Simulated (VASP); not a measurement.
# The (1 0 0) face of GaNi: what the settings do to the level below the vacuum, part 4 of 6

Aim: find which settings matter for a slab model of the (1 0 0) face of GaNi, and what they cost. The start is a cell from a database of measured crystal structures.

VASP 6.6.1, plane waves and PAW; the level of theory is named at each step.

So far. Step 5 (Another mesh, mesh points along a 12, k-mesh 12×12×1): Against the base run its depth below the vacuum changes by -0.07 eV and the energy by +0.5 meV an atom. Step 9 (Another vacuum, vacuum width 24): Against the base run its depth below the vacuum changes by -0.00 eV and the energy by +0.1 meV an atom.

The database entry behind the starting cell differs from later determinations by our own check (about 0.2 % long), so it need not match the best structure at ambient conditions.

## 11. A lower cutoff, ENCUT 270

Level of this step: PBEsol, spin-polarised from a ferromagnetic start; plane waves and PAW (Ga_d, Ni_pv) (VASP).

A lower cutoff is cheaper, and the test is whether a potential difference survives it better than the total energy.

Input file INCAR:

```
SYSTEM = Ga4Ni3
PREC = Normal
ENCUT = 270
EDIFF = 1E-06
NELM = 120
ISMEAR = 0
SIGMA = 0.05
LREAL = .FALSE.
ALGO = Normal
GGA = PS
NBANDS = 65
ISPIN = 2
MAGMOM = 0 0 0 0 1 1 1
LMAXMIX = 4
LORBIT = 11
LWAVE = .FALSE.
LCHARG = .FALSE.
KPAR = 4
IDIPOL = 3
LDIPOL = .TRUE.
DIPOL = 0.5 0.5 0.5
LVHAR = .TRUE.
LVACPOTAV = .TRUE.
```

Input file POSCAR:

```
Ga4Ni3
1.0
    2.8860000000      0.0000000000      0.0000000000
    0.0000000000      2.8860000000      0.0000000000
    0.0000000000      0.0000000000     23.6580000000
Ga Ni
4 3
Direct
    0.0000000000      0.0000000000      0.3170175000
    0.0000000000      0.0000000000      0.4390058300
    0.0000000000      0.0000000000      0.5609941700
    0.0000000000      0.0000000000      0.6829825000
    0.5000000000      0.5000000000      0.3780116700
    0.5000000000      0.5000000000      0.5000000000
    0.5000000000      0.5000000000      0.6219883300
```

Input file KPOINTS:

```
Automatic mesh
0
Gamma
9 9 1
0 0 0
```

PAW data sets: Ga_d and Ni_pv (PBE family, release 64).

On the command line:

```console
> mpirun -np 4 vasp_std
```

The program printed:

```text
[... set-up lines as in an earlier step ...]
 entering main loop
       N       E                     dE             d eps       ncg     rms          rms(c)
DAV:   1     0.906897287385E+03    0.90690E+03   -0.42442E+04  5261   0.165E+03
DAV:   2     0.805612219827E+02   -0.82634E+03   -0.79156E+03  4124   0.570E+02
DAV:   3    -0.288136312926E+02   -0.10937E+03   -0.10602E+03  4390   0.162E+02
DAV:   4    -0.339510661202E+02   -0.51374E+01   -0.51011E+01  4536   0.388E+01
[...]
DAV:  30    -0.290785972765E+02   -0.45275E-05   -0.35195E-07  2556   0.492E-03    0.798E-04
DAV:  31    -0.290785985946E+02   -0.13181E-05   -0.14031E-07  2551   0.250E-03    0.320E-04
DAV:  32    -0.290785992387E+02   -0.64413E-06   -0.73364E-08  2449   0.170E-03
 [... a notice as in an earlier step ...]

   1 F= -.29078599E+02 E0= -.29075494E+02  d E =-.621007E-02  mag=    -0.0001
 [... a notice as in an earlier step ...]
```

It took 21 s on 4 MPI ranks of Intel Xeon 6975P-C (Granite Rapids), shared host; peak memory 0.87 GiB; 80 s of CPU time.

OUTCAR, selected parts (step 11):

```text
  Total      -81.9847117    -81.9847117    -79.0837254      0.0000000     -0.0000000      0.0000000
  in kB     -666.6114596   -666.6114596   -643.0237601      0.0000000     -0.0000000      0.0000000
  external PRESSURE =    -658.7488931 kB  Pullay stress =       0.0000000 kB

 POSITION                                       TOTAL-FORCE (eV/Angst)
 -----------------------------------------------------------------------------------
      0.00000      0.00000      7.50000         0.000000     -0.000000     -0.083517
      0.00000      0.00000     10.38600         0.000000     -0.000000     -0.030333
      0.00000      0.00000     13.27200         0.000000     -0.000000      0.030333
      0.00000      0.00000     16.15800        -0.000000     -0.000000      0.083517
      1.44300      1.44300      8.94300         0.000000      0.000000      0.008014
      1.44300      1.44300     11.82900         0.000000     -0.000000      0.000000
      1.44300      1.44300     14.71500        -0.000000      0.000000     -0.008014
 -----------------------------------------------------------------------------------
    total drift:                                0.000000      0.000000      0.000000

  FREE ENERGIE OF THE ION-ELECTRON SYSTEM (eV)
  ---------------------------------------------------
  free  energy   TOTEN  =       -29.0785992387 eV

  energy  without entropy=      -29.0723891651  energy(sigma->0) =      -29.07549420

 magnetization (x)
# of ion       s       p       d       tot
------------------------------------------
    1       -0.000  -0.000  -0.000  -0.000
    2       -0.000  -0.000   0.000  -0.000
    3       -0.000  -0.000   0.000  -0.000
    4       -0.000  -0.000  -0.000  -0.000
    5       -0.000  -0.000  -0.000  -0.000
    6       -0.000  -0.000  -0.000  -0.000
    7       -0.000  -0.000  -0.000  -0.000
--------------------------------------------------
tot         -0.000  -0.000  -0.000  -0.000

[... 1 part as in an earlier step ...]

[... 2 further parts left out ...]
[key lines of the parts left out:]
E-fermi :   1.1985
```

This step gave:

- electronic cycles: 32
- free energy (TOTEN): -29.08 eV
- energy at zero smearing: -29.08 eV
- Fermi energy: 1.198 eV
- highest filled level below the vacuum: 4.505 eV

Against the base run its depth below the vacuum changes by +0.05 eV and the energy by +567.1 meV an atom. The program printed no vacuum level, so the number is read from the planar average a third of the way across the gap.

## 12. A lower cutoff, ENCUT 360

Edit INCAR of step 11 so:

```diff
@@ -2,3 +2,3 @@
 PREC = Normal
-ENCUT = 270
+ENCUT = 360
 EDIFF = 1E-06
```

POSCAR is that of step 11.

KPOINTS is that of step 11.

On the command line:

```console
> mpirun -np 4 vasp_std
```

The program printed:

```text
[... set-up lines as in an earlier step ...]
 entering main loop
       N       E                     dE             d eps       ncg     rms          rms(c)
DAV:   1     0.106639320264E+04    0.10664E+04   -0.47513E+04  5149   0.198E+03
DAV:   2     0.112314698549E+03   -0.95408E+03   -0.91550E+03  3932   0.678E+02
DAV:   3    -0.283847332520E+02   -0.14070E+03   -0.13626E+03  4471   0.207E+02
DAV:   4    -0.359333486102E+02   -0.75486E+01   -0.74979E+01  4559   0.511E+01
[...]
DAV:  31    -0.329302576807E+02   -0.23077E-05   -0.16759E-07  2520   0.258E-03    0.306E-04
DAV:  32    -0.329302593070E+02   -0.16264E-05   -0.11194E-07  2442   0.222E-03    0.147E-04
DAV:  33    -0.329302599454E+02   -0.63842E-06   -0.54679E-08  2487   0.166E-03
 [... a notice as in an earlier step ...]

   1 F= -.32930260E+02 E0= -.32927541E+02  d E =-.543770E-02  mag=    -0.0000
 [... a notice as in an earlier step ...]
```

Wall time 35 s (4 MPI ranks); peak memory 1.1 GiB.

From OUTCAR (step 12):

```text
  Total       -6.9457026     -6.9457026     -4.3288709      0.0000000      0.0000000      0.0000000
  in kB      -56.4749803    -56.4749803    -35.1977205      0.0000000      0.0000000      0.0000000
  external PRESSURE =     -49.3825603 kB  Pullay stress =       0.0000000 kB

 POSITION                                       TOTAL-FORCE (eV/Angst)
 -----------------------------------------------------------------------------------
      0.00000      0.00000      7.50000         0.000000     -0.000000     -0.077086
      0.00000      0.00000     10.38600        -0.000000      0.000000     -0.022046
      0.00000      0.00000     13.27200        -0.000000      0.000000      0.022046
      0.00000      0.00000     16.15800        -0.000000      0.000000      0.077086
      1.44300      1.44300      8.94300        -0.000000      0.000000      0.108513
      1.44300      1.44300     11.82900        -0.000000      0.000000     -0.000000
      1.44300      1.44300     14.71500        -0.000000      0.000000     -0.108513
 -----------------------------------------------------------------------------------
    total drift:                                0.000000      0.000000      0.000000

  FREE ENERGIE OF THE ION-ELECTRON SYSTEM (eV)
  ---------------------------------------------------
  free  energy   TOTEN  =       -32.9302599454 eV

  energy  without entropy=      -32.9248222474  energy(sigma->0) =      -32.92754110

[... 2 parts as in an earlier step ...]

[... 2 further parts left out ...]
[key lines of the parts left out:]
E-fermi :   1.2774
```

This step gave:

| Quantity | Value |
| --- | --- |
| electronic cycles | 33 |
| free energy (TOTEN) | -32.93 eV |
| energy at zero smearing | -32.93 eV |
| Fermi energy | 1.277 eV |
| highest filled level below the vacuum | 4.456 eV |

Against the base run its depth below the vacuum changes by +0.01 eV and the energy by +16.8 meV an atom. The program printed no vacuum level, so the number is read from the planar average a third of the way across the gap.

## 13. Another smearing width, SIGMA 0.02

The width trades sharpness at the Fermi level against the mesh needed.

Edit INCAR of step 12 so:

```diff
@@ -2,3 +2,3 @@
 PREC = Normal
-ENCUT = 360
+ENCUT = 450
 EDIFF = 1E-06
@@ -6,3 +6,3 @@
 ISMEAR = 0
-SIGMA = 0.05
+SIGMA = 0.02
 LREAL = .FALSE.
```

POSCAR is that of step 12.

KPOINTS is that of step 12.

On the command line:

```console
> mpirun -np 4 vasp_std
```

The program printed:

```text
[... set-up lines as in an earlier step ...]
 entering main loop
       N       E                     dE             d eps       ncg     rms          rms(c)
DAV:   1     0.117245103796E+04    0.11725E+04   -0.52008E+04  4973   0.222E+03
DAV:   2     0.130299948389E+03   -0.10422E+04   -0.10009E+04  3916   0.742E+02
DAV:   3    -0.271194704988E+02   -0.15742E+03   -0.15278E+03  4469   0.234E+02
DAV:   4    -0.359792457577E+02   -0.88598E+01   -0.87845E+01  4658   0.571E+01
[...]
DAV:  33    -0.330453334443E+02   -0.22061E-05   -0.29307E-07  2455   0.366E-03    0.399E-04
DAV:  34    -0.330453347133E+02   -0.12690E-05   -0.11786E-07  2496   0.250E-03    0.307E-04
DAV:  35    -0.330453355470E+02   -0.83372E-06   -0.78927E-08  2454   0.187E-03
 [... a notice as in an earlier step ...]

   1 F= -.33045336E+02 E0= -.33044840E+02  d E =-.990398E-03  mag=     0.0596
```

The job ended after 50 s (4 MPI ranks; peak memory 1.4 GiB).

Parts of OUTCAR (step 13):

```text
  Total       -2.8191669     -2.8191669     -0.1628213      0.0000000      0.0000000      0.0000000
  in kB      -22.9224318    -22.9224318     -1.3238879      0.0000000      0.0000000      0.0000000
  external PRESSURE =     -15.7229172 kB  Pullay stress =       0.0000000 kB

 POSITION                                       TOTAL-FORCE (eV/Angst)
 -----------------------------------------------------------------------------------
      0.00000      0.00000      7.50000         0.000000     -0.000000     -0.101331
      0.00000      0.00000     10.38600         0.000000     -0.000000     -0.024878
      0.00000      0.00000     13.27200         0.000000      0.000000      0.024878
      0.00000      0.00000     16.15800         0.000000     -0.000000      0.101331
      1.44300      1.44300      8.94300        -0.000000      0.000000      0.094892
      1.44300      1.44300     11.82900         0.000000     -0.000000      0.000000
      1.44300      1.44300     14.71500        -0.000000     -0.000000     -0.094892
 -----------------------------------------------------------------------------------
    total drift:                                0.000000      0.000000      0.000000

  FREE ENERGIE OF THE ION-ELECTRON SYSTEM (eV)
  ---------------------------------------------------
  free  energy   TOTEN  =       -33.0453355470 eV

  energy  without entropy=      -33.0443451494  energy(sigma->0) =      -33.04484035

 magnetization (x)
# of ion       s       p       d       tot
------------------------------------------
    1        0.004   0.004   0.000   0.009
    2        0.001   0.001  -0.000   0.001
    3        0.001   0.001  -0.000   0.001
    4        0.004   0.004   0.000   0.009
    5        0.000   0.000   0.011   0.012
    6       -0.000   0.000  -0.000  -0.001
    7        0.000   0.000   0.011   0.012
--------------------------------------------------
tot          0.010   0.011   0.022   0.043

[... 2 parts as in an earlier step ...]

[... 1 further part left out ...]
[key lines of the parts left out:]
E-fermi :   1.2783
```

Numbers from this step:

- electronic cycles: 35
- free energy (TOTEN): -33.05 eV
- energy at zero smearing: -33.04 eV
- Fermi energy: 1.278 eV
- moment of the cell, from the last line of the log: 0.0596 μB
- vacuum levels: 5.741, 5.741 eV
- work functions of the upper and lower face: 4.463, 4.463 eV
- highest filled level below the vacuum: 4.463 eV

Against the base run its depth below the vacuum changes by +0.01 eV and the energy by +0.0 meV an atom.

## 14. Another smearing width, SIGMA 0.4

Edit INCAR of step 13 so:

```diff
@@ -6,3 +6,3 @@
 ISMEAR = 0
-SIGMA = 0.02
+SIGMA = 0.4
 LREAL = .FALSE.
```

POSCAR is that of step 13.

KPOINTS is that of step 13.

On the command line:

```console
> mpirun -np 4 vasp_std
```

The program printed:

```text
[... set-up lines as in an earlier step ...]
 entering main loop
       N       E                     dE             d eps       ncg     rms          rms(c)
DAV:   1     0.117234625990E+04    0.11723E+04   -0.52008E+04  4973   0.222E+03
DAV:   2     0.130174165744E+03   -0.10422E+04   -0.10008E+04  3916   0.742E+02
DAV:   3    -0.273452793799E+02   -0.15752E+03   -0.15272E+03  4469   0.234E+02
DAV:   4    -0.362333783350E+02   -0.88881E+01   -0.88088E+01  4658   0.572E+01
[...]
DAV:  29    -0.332299820041E+02   -0.41217E-05   -0.31557E-07  2576   0.342E-03    0.489E-04
DAV:  30    -0.332299835860E+02   -0.15819E-05   -0.21801E-07  2542   0.292E-03    0.310E-04
DAV:  31    -0.332299842458E+02   -0.65984E-06   -0.12863E-07  2512   0.236E-03
 [... a notice as in an earlier step ...]

   1 F= -.33229984E+02 E0= -.33052990E+02  d E =-.353988E+00  mag=    -0.0000
```

Run time: 45 s. Hardware: 4 MPI ranks; peak memory 1.4 GiB; 2.9 min of CPU time.

Parts of OUTCAR (step 14):

```text
  Total       -2.3964890     -2.3964890     -0.2503464      0.0000000      0.0000000      0.0000000
  in kB      -19.4856699    -19.4856699     -2.0355477      0.0000000      0.0000000      0.0000000
  external PRESSURE =     -13.6689625 kB  Pullay stress =       0.0000000 kB

 POSITION                                       TOTAL-FORCE (eV/Angst)
 -----------------------------------------------------------------------------------
      0.00000      0.00000      7.50000         0.000000     -0.000000     -0.034863
      0.00000      0.00000     10.38600        -0.000000      0.000000     -0.090487
      0.00000      0.00000     13.27200        -0.000000     -0.000000      0.090487
      0.00000      0.00000     16.15800        -0.000000      0.000000      0.034863
      1.44300      1.44300      8.94300         0.000000      0.000000      0.043173
      1.44300      1.44300     11.82900        -0.000000      0.000000      0.000000
      1.44300      1.44300     14.71500        -0.000000     -0.000000     -0.043173
 -----------------------------------------------------------------------------------
    total drift:                                0.000000      0.000000      0.000000

  FREE ENERGIE OF THE ION-ELECTRON SYSTEM (eV)
  ---------------------------------------------------
  free  energy   TOTEN  =       -33.2299842458 eV

  energy  without entropy=      -32.8759962762  energy(sigma->0) =      -33.05299026

 magnetization (x)
# of ion       s       p       d       tot
------------------------------------------
    1       -0.000  -0.000  -0.000  -0.000
    2       -0.000   0.000   0.000   0.000
    3       -0.000   0.000   0.000   0.000
    4       -0.000  -0.000  -0.000  -0.000
    5       -0.000  -0.000  -0.000  -0.000
    6       -0.000  -0.000  -0.000  -0.000
    7       -0.000  -0.000  -0.000  -0.000
--------------------------------------------------
tot         -0.000  -0.000  -0.000  -0.000

[... 2 parts as in an earlier step ...]

[... 1 further part left out ...]
[key lines of the parts left out:]
E-fermi :   1.3259
```

This step gave:

```yaml
electronic_cycles: 31
free_energy_toten: -33.23 eV
energy_at_zero_smearing: -33.05 eV
fermi_energy: 1.326 eV
vacuum_levels: 5.727, 5.727 eV
work_functions_of_the_upper_and_lower_face: 4.401, 4.401 eV
highest_filled_level_below_the_vacuum: 4.401 eV
```

Against the base run its depth below the vacuum changes by -0.05 eV and the energy by -1.1 meV an atom.

## 15. The ladder

Times are for 4 MPI ranks of Intel Xeon 6975P-C (Granite Rapids), shared host. The runs compared:

| no. | run | electronic cycles | cutoff used less the lowest (eV) | free energy (TOTEN) (eV) | moment of the cell, from the last line of the log (μB) | highest filled level below the vacuum (eV) | time | memory (GiB) |
| --- | --- | --- | --- | --- | --- | --- | --- | --- |
| 1 | base run | 33 | 180 | -33.05 | 0 | 4.451 | 47 s | 1.4 |
| 2 | series over the cutoff | 32 | 0 | -29.08 | -1.00e-4 | 4.505 | 21 s | 0.87 |
| 3 | series over the cutoff | 33 | 90 | -32.93 | 0 | 4.456 | 35 s | 1.1 |
| 4 | series over the smearing | 35 | 180 | -33.05 | 0.0596 | 4.463 | 50 s | 1.4 |
| 5 | series over the smearing | 31 | 180 | -33.23 | 0 | 4.401 | 45 s | 1.4 |

[end of part 4 of 6]

[Lines on the potential files, build, host, timing and source positions are cut from VASP's logs without a mark.]

[Logs are printed without paths, hosts, clocks, repeated set-up lines and the standing remarks that a program may print on its own settings, such as how far it seeks lower states.]

[Hosts, paths, dates, database ids (printed as entryN), source tags and the programs' standing remarks are cut or masked in the printed files.]

[In band tables of VASP the shares of atoms and orbitals are scaled to a sum of 1 inside the atoms' spheres.]

[Runs that stopped without an error message from VASP are left out.]
